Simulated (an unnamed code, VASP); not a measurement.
Two plane-wave programs on Ca2CuS2O2

Contents of INCAR:

```
SYSTEM = Ca2CuS2O2
PREC = Accurate
ENCUT = 520
EDIFF = 1E-7
ISMEAR = -1
SIGMA = 0.05
LREAL = .False.
LASPH = .True.
NELM = 60
ALGO = Normal
ISIF = 2
LWAVE = .False.
LCHARG = .False.
GGA = PE
NBANDS = 36
```

File KPOINTS:

```
Automatic mesh
0
Gamma
  7 7 4
  0 0 0
```

POSCAR

```
Ca2CuS2O2
1.0
    3.8880792091      0.0000000000      0.0000000000
    0.0000000000      3.8880792091      0.0000000000
    0.0000000000      0.0000000000      7.7967700247
Cu Ca S O
1 2 2 2
Direct
    0.0000000000      0.0000000000      0.5000000000
    0.5000000000      0.5000000000      0.2918880000
    0.5000000000      0.5000000000      0.7081120000
    0.0000000000      0.0000000000      0.1383120000
    0.0000000000      0.0000000000      0.8616880000
    0.5000000000      0.0000000000      0.5000000000
    0.0000000000      0.5000000000      0.5000000000
```

The input input.yaml:

```yaml
crystal:
  lattice:
    - [3.8880792091, 0.0, 0.0]
    - [0.0, 3.8880792091, 0.0]
    - [0.0, 0.0, 7.7967700247]
  atoms:
    - { symbol: Cu, position: [0.0, 0.0, 0.5] }
    - { symbol: Ca, position: [0.5, 0.5, 0.291888] }
    - { symbol: Ca, position: [0.5, 0.5, 0.708112] }
    - { symbol: S, position: [0.0, 0.0, 0.138312] }
    - { symbol: S, position: [0.0, 0.0, 0.861688] }
    - { symbol: O, position: [0.5, 0.0, 0.5] }
    - { symbol: O, position: [0.0, 0.5, 0.5] }
hamiltonian:
  xc: pbe
  pseudopotentials: { kind: paw }
kpoints:
  mp_grid: { grid: [7, 7, 4] }
scf:
  occupations: { method: fermi_dirac, width: 0.05 }
output:
  forces: true
  stress: true
  eigenvalues: true
  write_density: true
  write_potential: true
  elf: true
  volumetric_format: npy
```

Change from the starting cell: volume scaled by 1.02.

Alike in both runs: task single point; functional PBE; k mesh 7 × 7 × 4; occupations fermi-dirac, width 0.05 eV; no spin polarisation.

|  | VASP | unnamed code |
| --- | --- | --- |
| version | VASP 6.6.1 | unnamed code |
| potentials or method | VASP PAW PBE potentials, release 64 (Cu, Ca_sv, S, O) | unnamed-code PAW |
| plane-wave cutoff (eV) | 520 | 420 |
| valence electrons in the cell | 55 | 63 |

```tsv
	VASP	unnamed code	unnamed code less VASP
gap on the k mesh at the Fermi level (eV)	none	none	-
pressure (GPa)	-1.4	-1.6	-0.21
largest component of the traceless stress (GPa)	0.28	0.10	-0.184
rms of the force components (eV/Å)	0.083	0.077	-0.0063
```

Atom by atom the forces differ by 0.032 eV/Å (rms over components). A gap of «none» marks a metal or a gap that the smearing closes. The two sets of potentials don't hold the same shells in valence.

Caveats: an odd number of electrons without spin polarisation forces a metal; a magnetic or distorted state may lie lower; the run has no spin polarisation; semilocal functionals often make such compounds metallic where correlation or magnetic order opens a gap, which also shifts bond lengths.

Run times:

- unnamed code: 2.6 s of wall time on 4 threads of an Intel Xeon 6975P-C (Granite Rapids), started by `dft run input.yaml --threads 4 --pin off --max-ram 10240MiB --backend cpu --events-out ev --progress --plain --runs-dir out`.

Each run was timed once on a host shared with other jobs, which can slow it. A time includes anything else that the run computed. The unnamed code was a development build. These times show the scale of the cost.
